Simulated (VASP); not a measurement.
# Li3Ag: relaxation of cell and atoms with PBEsol

The system is Li3Ag.

```
CELL_PARAMETERS angstrom
4.52824 0.00000 0.00000
2.26412 3.92157 0.00000
2.26412 1.30719 3.69729
ATOMIC_POSITIONS crystal
Li 0.25000 0.25000 0.25000
Li 0.75000 0.75000 0.75000
Li 0.50000 0.50000 0.50000
Ag 0.00000 0.00000 0.00000
```

| Item | Value |
| --- | --- |
| Program | VASP 6.6.1 |
| Task | relaxation of cell and atoms |
| Functional | PBEsol |
| Potentials or basis | VASP PAW PBE potentials, release 64 (Li_sv, Ag) |
| Cutoff | 600 eV |
| k mesh | 6 × 6 × 6 |
| Occupations | methfessel-paxton, width 0.15 eV |
| Spin | no spin polarisation |
| Target pressure | 20 GPa |
| Dipole correction | no |
| Further INCAR settings | ALGO = Normal; EDIFF = 1e-07; IBRION = 2; EDIFFG = -0.01; NSW = 80; ISIF = 3 |

```
Relaxed volume                                             : 11.39 Å³/atom
Relaxed cell                                               : a = 4.009 Å, b = 4.009 Å, c = 4.009 Å, α = 60.00°, β = 60.00°, γ = 60.00°
Space group after relaxing (to 0.1 Å)                      : Fm-3m (No. 225)
Energy change on relaxing (the run minimises the enthalpy) : +218.6 meV/atom
Ionic steps                                                : 5
Pressure after relaxing                                    : 20.0 GPa
Band gap on the k mesh                                     : zero (bands 10 and 11 overlap by 5.43 eV)
```

The path:
| step | energy change (eV) | largest force (eV/Å) | pressure (GPa) | volume (Å³) |
| --- | --- | --- | --- | --- |
| 1 | 0.0000 | 0.0000 | -0.43 | 65.66 |
| 2 | 0.6375 | 0.0000 | 15.78 | 47.71 |
| 3 | 0.8499 | 0.0000 | 19.56 | 45.77 |
| 4 | 0.8935 | 0.0000 | 20.32 | 45.42 |
| 5 | 0.8744 | 0.0000 | 19.98 | 45.57 |

Final structure:
```cif
data_structure
_symmetry_space_group_name_H-M 'P 1'
_symmetry_Int_Tables_number 1
_cell_length_a 4.0094
_cell_length_b 4.0094
_cell_length_c 4.0094
_cell_angle_alpha 60.000
_cell_angle_beta 60.000
_cell_angle_gamma 60.000
_cell_volume 45.57
loop_
_atom_site_label
_atom_site_type_symbol
_atom_site_fract_x
_atom_site_fract_y
_atom_site_fract_z
_atom_site_occupancy
Li1 Li 0.25000 0.25000 0.25000 1
Li2 Li 0.75000 0.75000 0.75000 1
Li3 Li 0.50000 0.50000 0.50000 1
Ag1 Ag 0.00000 0.00000 0.00000 1
```

Levels at points of the mesh, in eV from the Fermi level:
```csv
k point,band 7,band 8,band 9,band 10,band 11,band 12,band 13,band 14
"(0.00, 0.00, 0.00)",-5.85,-5.41,-5.41,4.64,4.64,4.64,6.26,6.26
"(0.50, 0.00, 0.00)",-5.28,-5.28,-3.63,-2.48,3.47,3.47,4.75,4.75
"(0.50, 0.50, 0.00)",-5.28,-5.23,-2.54,-1.61,-0.31,-0.31,5.40,7.45
```

It took 2.1 min on 1 thread of Intel Xeon 8259CL (shared host), peak memory 0.22 GiB.

Caveat: the cutoff is under 1.25 times the usual one of these potentials, so pressure, stress and relaxed cells hold a basis-set (Pulay) error; the cell is relaxed towards a set pressure, so the run minimises the enthalpy, not the energy; the volume moved by over 15 % at a fixed basis, so the end points are rough; the PAW data sets were made with another functional, which shifts forces and pressure a little.
